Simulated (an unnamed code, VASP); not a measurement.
# HgSe (Tiemannite): VASP beside the unnamed code

One calculation is typed for both programs; each brings its own data sets and cutoff. How far apart do they land? The cell is a member of a volume series, scaled by 1.015 from a relaxed one, so a pressure remains.

Main program and level: unnamed code; plane waves, with VASP 6.6.1 beside it; single point at PBEsol with D3(BJ).

## (1) Starting point

Symmetry: F-43m, No. 216, cubic system. The conventional cell has a = 6.111 Å, b = 6.111 Å, c = 6.111 Å, α = 90.00°, β = 90.00°, γ = 90.00°. Hg has 4 Se at 2.65 Å nearest. Se has 4 Hg at 2.65 Å nearest. Farther neighbours and most contacts between anions are not listed.

## (2) VASP: single point, PBEsol with D3(BJ), volume scaled by 1.015

With cell and atoms fixed, the geometry can't cause a difference; cores, projectors, grids and the points listed under the comparison can.

Lines of VASP's logs that name or quote its potential files are left out.

The input asks for a relaxation, which ended at its first step since no free force or stress exceeded the threshold; so it serves as a single point.

File INCAR:

```
SYSTEM = HgSe
PREC = Accurate
ENCUT = 450
EDIFF = 1E-06
NELM = 100
ISMEAR = 1
SIGMA = 0.1
LREAL = .FALSE.
ALGO = Normal
GGA = PS
IVDW = 12
NBANDS = 15
LORBIT = 11
LWAVE = .FALSE.
LCHARG = .FALSE.
KPAR = 2
IBRION = 2
NSW = 30
ISIF = 4
EDIFFG = -0.01
```

File POSCAR:

```
HgSe
1.0
    0.0000000000      3.0557197499      3.0557197499
    3.0557197499      0.0000000000      3.0557197499
    3.0557197499      3.0557197499      0.0000000000
Hg Se
1 1
Direct
    0.0000000000      0.0000000000      0.0000000000
    0.7500000000      0.7500000000      0.7500000000
```

File KPOINTS:

```
Automatic mesh
0
Gamma
8 8 8
0 0 0
```

PAW data sets: Hg and Se (PBE family, release 64).

Launch:

```sh
> mpirun -np 2 vasp_std
```

Numbers of over 12 decimals in the logs are rounded to 6 here.

What it wrote:

```text
[banner, memory and clock lines left out]
running    2 mpi-ranks, on    1 nodes
 distrk:  each k-point on    1 cores,    2 groups
 distr:  one band on    1 cores,    1 groups

 POSCAR found type information on POSCAR HgSe
 POSCAR found :  2 types and       2 ions
|                                                                             |
|               ----> ADVICE to this user running VASP <----                  |
|                                                                             |
|     You enforced a specific xc type in the INCAR file but a different       |
|     [... a line on the potential file left out ...]
|     I HOPE YOU KNOW WHAT YOU ARE DOING!                                     |
|                                                                             |

 LDA part: xc-table for (Slater+PW92), standard interpolation
 POSCAR, INCAR and KPOINTS ok, starting setup
 FFT: planning ... GRIDC
 FFT: planning ... GRID_SOFT
 FFT: planning ... GRID
 WAVECAR not read
 entering main loop
       N       E                     dE             d eps       ncg     rms          rms(c)
DAV:   1     0.101254674939E+03    0.10125E+03   -0.78744E+03   886   0.949E+02
DAV:   2    -0.132985037100E+01   -0.10258E+03   -0.96697E+02  1010   0.238E+02
DAV:   3    -0.510399058835E+01   -0.37741E+01   -0.37631E+01  1024   0.472E+01
DAV:   4    -0.511927434530E+01   -0.15284E-01   -0.15283E-01  1094   0.309E+00
DAV:   5    -0.511935042245E+01   -0.76077E-04   -0.76077E-04  1059   0.198E-01    0.763E+00
DAV:   6    -0.482116735716E+01    0.29818E+00   -0.53291E-01  1164   0.109E+01    0.600E+00
DAV:   7    -0.480812383461E+01    0.13044E-01   -0.11871E-01   954   0.261E+00    0.271E+00
DAV:   8    -0.480575961320E+01    0.23642E-02   -0.15220E-02  1003   0.158E+00    0.191E-01
DAV:   9    -0.480548994851E+01    0.26966E-03   -0.16278E-03  1066   0.605E-01    0.632E-02
DAV:  10    -0.480548154264E+01    0.84059E-05   -0.13667E-04  1003   0.140E-01    0.296E-02
DAV:  11    -0.480549063125E+01   -0.90886E-05   -0.56398E-05  1003   0.928E-02    0.314E-02
DAV:  12    -0.480548703024E+01    0.36010E-05   -0.13608E-05  1017   0.537E-02    0.764E-03
DAV:  13    -0.480548708336E+01   -0.53122E-07   -0.70130E-07   506   0.594E-03
   1 F= -.54222190E+01 E0= -.54222634E+01  d E =-.542222E+01
 curvature:   0.00 expect dE= 0.000E+00 dE for cont linesearch  0.000E+00
 trial: gam= 0.00000 g(F)=  0.616E-46 g(S)=  0.808E-33 ort = 0.000E+00 (trialstep = 0.100E+01)
 search vector abs. value=  0.100E-09
 reached required accuracy - stopping structural energy minimisation
```

Parts of OUTCAR (step 2):

```text
ion  position               nearest neighbor table
   1  0.000  0.000  0.000-   2 2.65   2 2.65   2 2.65   2 2.65
   2  0.750  0.750  0.750-   1 2.65   1 2.65   1 2.65   1 2.65

  LATTYP: Found a face centered cubic cell.
 ALAT       =     6.1114394998

 Subroutine GETGRP returns: Found 24 space group operations
 (whereof 24 operations were pure point group operations)

The static configuration has the point symmetry T_d .

 Found     29 irreducible k-points:

   k-points           NKPTS =     29   k-points in BZ     NKDIM =     29   number of bands    NBANDS=     15

   dimension x,y,z NGX =    30 NGY =   30 NGZ =   30
   dimension x,y,z NGXF=    60 NGYF=   60 NGZF=   60

   ENCUT  =  450.0 eV  33.07 Ry    5.75 a.u.   7.47  7.47  7.47*2*pi/ulx,y,z

   NELECT =      18.0000    total number of electrons

 k-points in reciprocal lattice and weights: Automatic mesh
   0.00000000  0.00000000  0.00000000       0.002
   0.12500000  0.00000000  0.00000000       0.016
   0.25000000  0.00000000  0.00000000       0.016
   0.37500000  0.00000000  0.00000000       0.016
   0.50000000  0.00000000  0.00000000       0.008
   0.12500000  0.12500000  0.00000000       0.012
   0.25000000  0.12500000  0.00000000       0.047
   0.37500000  0.12500000  0.00000000       0.047
   0.50000000  0.12500000  0.00000000       0.047
[...]
-0.37500000  0.50000000  0.12500000       0.023
  -0.25000000  0.50000000  0.25000000       0.012

 average (electrostatic) potential at core
       1 -41.2875       2 -56.5728

 E-fermi :   1.4794

 k-point     1 :       0.0000    0.0000    0.0000
  band No.  band energies     occupation
    ...
      6      -4.8866      2.00000
      7       0.4226      2.00000
      8       1.4748      1.07896
      9       1.4748      1.07896
     10       1.4748      1.07896
     11       6.9091      0.00000
     12       6.9091      0.00000
     13       6.9091      0.00000
     14       9.7592      0.00000
     15      12.7230      0.00000

 k-point     2 :       0.1250    0.0000    0.0000
  band No.  band energies     occupation
    ...
      5      -4.8890      2.00000
      6      -4.8890      2.00000
      7      -0.4300      2.00000
      8       1.3180      2.04485
      9       1.3180      2.04485
     10       2.0386     -0.00000
     11       6.5487      0.00000
     12       7.1243      0.00000
     13       7.1243      0.00000
     14      10.7663      0.00000
    ...

 k-point     3 :       0.2500    0.0000    0.0000
  band No.  band energies     occupation
    ...
      5      -4.8839      2.00000
      6      -4.8839      2.00000
      7      -1.7912      2.00000
      8       0.9688      2.00000
      9       0.9688      2.00000
     10       2.4700     -0.00000
     11       6.7393      0.00000
     12       7.5051      0.00000
     13       7.5051      0.00000
     14      10.8706      0.00000
    ...

 Edisp (eV)   -0.61673

  Total      -0.29416    -0.29416    -0.29416     0.00000    -0.00000    -0.00000
  in kB      -8.25902    -8.25902    -8.25902     0.00000    -0.00000    -0.00000
  external pressure =       -8.26 kB  Pullay stress =        0.00 kB

  energy-cutoff  :      450.00
  volume of cell :       57.07
      direct lattice vectors                 reciprocal lattice vectors
     0.000000000  3.055719750  3.055719750    -0.163627571  0.163627571  0.163627571
     3.055719750  0.000000000  3.055719750     0.163627571 -0.163627571  0.163627571
     3.055719750  3.055719750  0.000000000     0.163627571  0.163627571 -0.163627571

 POSITION                                       TOTAL-FORCE (eV/Angst)
 -----------------------------------------------------------------------------------
      0.00000      0.00000      0.00000         0.000000      0.000000      0.000000
      4.58358      4.58358      4.58358        -0.000000     -0.000000     -0.000000
 -----------------------------------------------------------------------------------
    total drift:                               -0.000000     -0.000000     -0.000000

  FREE ENERGIE OF THE ION-ELECTRON SYSTEM (eV)
  ---------------------------------------------------
  free  energy   TOTEN  =        -5.4222189916 eV

  energy  without entropy=       -5.4223522355  energy(sigma->0) =       -5.42226341

 reached required accuracy - stopping structural energy minimisation

 total charge
# of ion       s       p       d       tot
------------------------------------------
    1        0.712   0.407   9.380  10.499
    2        1.465   2.288   0.035   3.788
--------------------------------------------------
tot          2.177   2.695   9.415  14.288

[... 3 further parts left out ...]
```

CONTCAR:

```
HgSe
   1.00000000000000
     0.0000000000000000    3.0557197499000002    3.0557197499000002
     3.0557197499000002    0.0000000000000000    3.0557197499000002
     3.0557197499000002    3.0557197499000002    0.0000000000000000
  Hg              Se
     1     1
Direct
     0.0000000000000000    0.0000000000000000    0.0000000000000000
     0.7500000000000000    0.7500000000000000    0.7500000000000000
```

The run keeps the 24 symmetry operations of its start, so it cannot find a distortion of lower symmetry.

## (3) the unnamed code: single point, PBEsol with D3(BJ), volume scaled by 1.015

The unnamed code runs on its default PAW (the set named soft_2) files.

The same cell, functional, mesh and smearing now go to the unnamed code, which takes its cutoff from its data sets.

File input.yaml:

```yaml
crystal:
  lattice:
    - [0.0, 3.05571975, 3.05571975]
    - [3.05571975, 0.0, 3.05571975]
    - [3.05571975, 3.05571975, 0.0]
  atoms:
    - { symbol: Hg, position: [0.0, 0.0, 0.0] }
    - { symbol: Se, position: [0.75, 0.75, 0.75] }
hamiltonian:
  xc: pbesol
  pseudopotentials: { kind: paw }
  dispersion: d3bj
kpoints:
  mp_grid: { grid: [8, 8, 8] }
scf:
  occupations: { method: methfessel_paxton, width: 0.1 }
  n_extra_bands: 4
output:
  forces: true
  stress: true
  eigenvalues: true
```

Launch:

```sh
> dft run input.yaml --threads 2 --pin off --max-ram 4608MiB --backend cpu --events-out ev --progress --plain --runs-dir out
```

What it wrote:

```text
scf.n_extra_bands = 4 over 18 filled bands (N_el = 36.0): the run solves 22 bands
Engine: dft, x86_64-unknown-linux-gnu
Pseudopotentials: kind: paw
Pseudopotential: Hg, paw, valence charge 20, recommended cutoff 420 eV (normal), Hg.paw
Pseudopotential: Se, paw, valence charge 16, recommended cutoff 420 eV (normal), Se.paw
Functional definition: PBEsol
  exchange = pbesol_x
  correlation = pbesol_c
Crystal: 2 atoms, lattice volume = 57.065 Å³
Basis set: ecut = 420 eV, 1139 PW (Γ), exchange–correlation on 60×60×60 points (8 copies of the dense FFT grid, shifted against one another)
Bands: 22, of which v1, the nominal top of the filled ones, is band 18 counted from 1 (17 counted from 0)
Symmetry: 24 space group operations
Space group: F-43m (ITA 216), of the structure as read, at distance tolerance 3.8e-5 Å
k-points: 29 of 512 (time reversal used)
Non-local potential: Hg, projectors of the file, l = 0: 3, l = 1: 2, l = 2: 2, l = 3: 1
Non-local potential: Se, projectors of the file, l = 0: 2, l = 1: 2, l = 2: 3, l = 3: 1
PAW form: soft (Blöchl's): semilocal exchange-correlation on the pseudo side does not see the compensation charge
PAW frozen core: Hg, regenerated for the run's functional, and the local potential with it (the file was generated under x = pbe(κ = 0.804, μ = 0.219515), c = pbe(β = 0.066725))
PAW frozen core: Se, regenerated for the run's functional, and the local potential with it (the file was generated under x = pbe(κ = 0.804, μ = 0.219515), c = pbe(β = 0.066725))
PAW one-centre angular grid: Hg, 590 points (default); XC on 64 Gauss nodes
PAW one-centre angular grid: Se, 590 points (default); XC on 64 Gauss nodes
Initial density: superposition of atomic densities (neutral atoms: chi_scale 0, normalization atom), corrected by the library's trained network
Initial wavefunctions: pseudopotential atomic-orbital guess
Functional: x = pbesol(κ = 0.804, μ = 0.123457), c = pbesol(β = 0.046)
SCF iter   1: F=—  HF=-19093.246601 eV  |F-HF|=—  |Δ(HF+E_count)|=         —  Δρ=3.37e-3  dr2=1.03e-2  ethr=1.77e-3  ⟨swp⟩=5.6  Hψ=2709  notcnv=0
preconditioner: auto → none  [insulator: Δε(μ)=0.545 eV  Ē_g=11.150 eV  σ=0.100 eV  W_gap=0.54  n_scr=14 (ndim 8)  ℏωp=20.9 eV  f_vac=0.199  D(μ)=0.07/eV (n_scr^D=0)  ε∞_Penn≈4.5]
SCF iter   2: F=—  HF=-19093.244464 eV  |F-HF|=—  |Δ(HF+E_count)|=   2.14e-3  S|Δr|=    0.00e0  Δρ=1.04e-3  dr2=3.99e-4  ethr=2.87e-5  ⟨swp⟩=2.0  Hψ=1223  notcnv=0
SCF iter   3: F=—  HF=-19093.244533 eV  |F-HF|=—  |Δ(HF+E_count)|=   6.88e-5  S|Δr|=    0.00e0  Δρ=5.17e-4  dr2=1.07e-4  ethr=1.11e-6  ⟨swp⟩=2.0  Hψ=1045  notcnv=0
SCF iter   4: F=—  HF=-19093.244593 eV  |F-HF|=—  |Δ(HF+E_count)|=   5.97e-5  S|Δr|=    0.00e0  Δρ=1.82e-4  dr2=1.83e-5  ethr=2.98e-7  ⟨swp⟩=2.0  Hψ=897  notcnv=0
SCF iter   5: F=—  HF=-19093.244592 eV  |F-HF|=—  |Δ(HF+E_count)|=   6.94e-7  S|Δr|=    0.00e0  Δρ=2.92e-5  dr2=3.99e-7  ethr=5.10e-8  ⟨swp⟩=2.0  Hψ=871  notcnv=0
SCF iter   6: F=-19093.244593 eV  HF=-19093.244593 eV  |F-HF|=4.99e-8  |Δ(HF+E_count)|=   4.81e-7  S|Δr|=    0.00e0  Δρ=9.02e-6  dr2=2.17e-8  ethr=2.78e-10  ⟨swp⟩=5.8  Hψ=2820  notcnv=0
SCF 1 converged in 6 iterations: F = -19093.244593 eV  dr2 = 2.17e-8
  greatest PAW one-centre occupation: 1.000 electrons in one spin orbital (limit 2), on the Hg atom at site 0 (counted from 0), in its partial waves of l = 0
SCF converged after 6 iterations
Stability not checked: this state was not tested for a lower state beside it, because cold or Methfessel-Paxton smearing, or corrected tetrahedra, fill the levels in a way that the test cannot read (fill_not_monotonic; see scf.lower_state_search)
Free energy (F): -19093.244593 eV
Harris-Foulkes:  -19093.244593 eV  (|F-HF|=4.99e-8)
Internal energy: -19093.244732 eV  (E = F + TS)
E sigma→0 (E₀):  -19093.244628 eV
Entropy (-TS):   0.000139 eV (0.070 meV/atom)
Fermi energy:    8.488275 eV
Step filling:    the computed levels leave a gap of 0.0000 eV = 0.0 smearing widths at the electron count; against every level under it full and every level over it empty, smearing changes F+E_penalty+E_count by -0.106 meV and its σ→0 estimate by -0.141 meV
--- Per-component energies (eV) ---
  E_band       = -883.045936
  E_kinetic    = 721.448462
  E_local      = -5819.029166  (includes V_loc(G=0)·N_el)
  E_nonlocal   = -515.561572
  E_hartree    = 2657.145926
  E_xc         = -321.502792
  E_vxc        = -358.784280  (∫ρ·V_xc dr)
  E_paw        = -11668.520693  (= ΣΔE_a)
  E_vpaw       = -225.413680  (= ΣTr[D̂ρ^β])
  E_aug_tail   = 0.000309  (compensation charges beyond the density's cutoff)
  E_ewald      = -4147.945403
  E_disp       = -0.616905  (pairwise vdW)
  E_core_change = 1.337102  (= ΣΔE_core)
  E_smearing   = 0.000139  (= −TS)
  E_closure    = -0.000000  (closes the sum)
  Σ components = -19093.244593   (vs F -19093.244593, Δ=0.00e0)
--- Forces (eV/Å), atoms counted from 1 ---
  atom   1  Hg    -0.00000000     0.00000000    -0.00000000
  atom   2  Se     0.00000000    -0.00000000     0.00000000
  max |Σ_I F_I| component: 3.70e-17 eV/Å
--- Stress (GPa, compression-positive) ---
       -1.160255      -0.000000      -0.000000
        0.000000      -1.160255       0.000000
       -0.000000       0.000000      -1.160255
  P = ⅓ Tr σ = -1.1603 GPa (-11.603 kbar)
--- Band table (eV; the first three rows and the last of 29) ---
  k-point 0: bands = [... 14 lower, 2.1275, 7.4378, 8.4840, 8.4840, 8.4840, 13.9310, 13.9310, 13.9310]
  k-point 1: bands = [... 14 lower, 2.1252, 6.5881, 8.3280, 8.3280, 9.0472, 13.5609, 14.1449, 14.1449]
  k-point 2: bands = [... 14 lower, 2.1302, 5.2294, 7.9797, 7.9797, 9.4827, 13.7356, 14.5256, 14.5256]
  k-point 28: bands = [... 14 lower, 2.7214, 3.2350, 5.7837, 6.0949, 12.0336, 13.5239, 14.4635, 15.8207]
```

The job ended after 1.4 s (2 threads of Intel Xeon 6975P-C (Granite Rapids), shared host; peak memory 0.38 GiB).

The column dr2 measures how far the density is from self-consistency, as an energy; F and HF (Harris–Foulkes) agree once it is small.

The run ends at a pressure of -1.16 GPa.

## (4) Side by side

Known differences besides the potentials themselves: the data sets hold 36 valence electrons in the unnamed code (default PAW (the set named soft_2) files) and 18 in VASP; the cutoff is 420 eV in the unnamed code and 450 eV in VASP; the unnamed code makes its cores anew for this functional, VASP keeps those of its PBE data sets; VASP leaves aspherical gradient terms in its spheres out (LASPH is not set), the unnamed code keeps them. Total energies have different zeros and are not compared.

The two programs side by side:

```csv
quantity,unnamed code,VASP,difference
pressure (GPa),-1.16,-0.83,-0.33
```

## (5) What came out

```json
{"difference in pressure (single point, PBEsol with D3(BJ), volume scaled by 1.015)": "-0.33 GPa"}
```

**Reading.** The difference in pressure is -0.33 GPa (single point, PBEsol with D3(BJ), volume scaled by 1.015), within the 1 GPa picked in this series as the mark of a large difference. How closely two codes agree says nothing of how well the functional describes the real material.

[Lines on the potential files, build, host, timing and source positions are cut from VASP's logs without a mark.]

[Logs are printed without paths, hosts, clocks, repeated set-up lines and the standing remarks that a program may print on its own settings, such as how far it seeks lower states.]

[Hosts, paths, dates, database ids (printed as entryN), source tags and the programs' standing remarks are cut or masked in the printed files.]
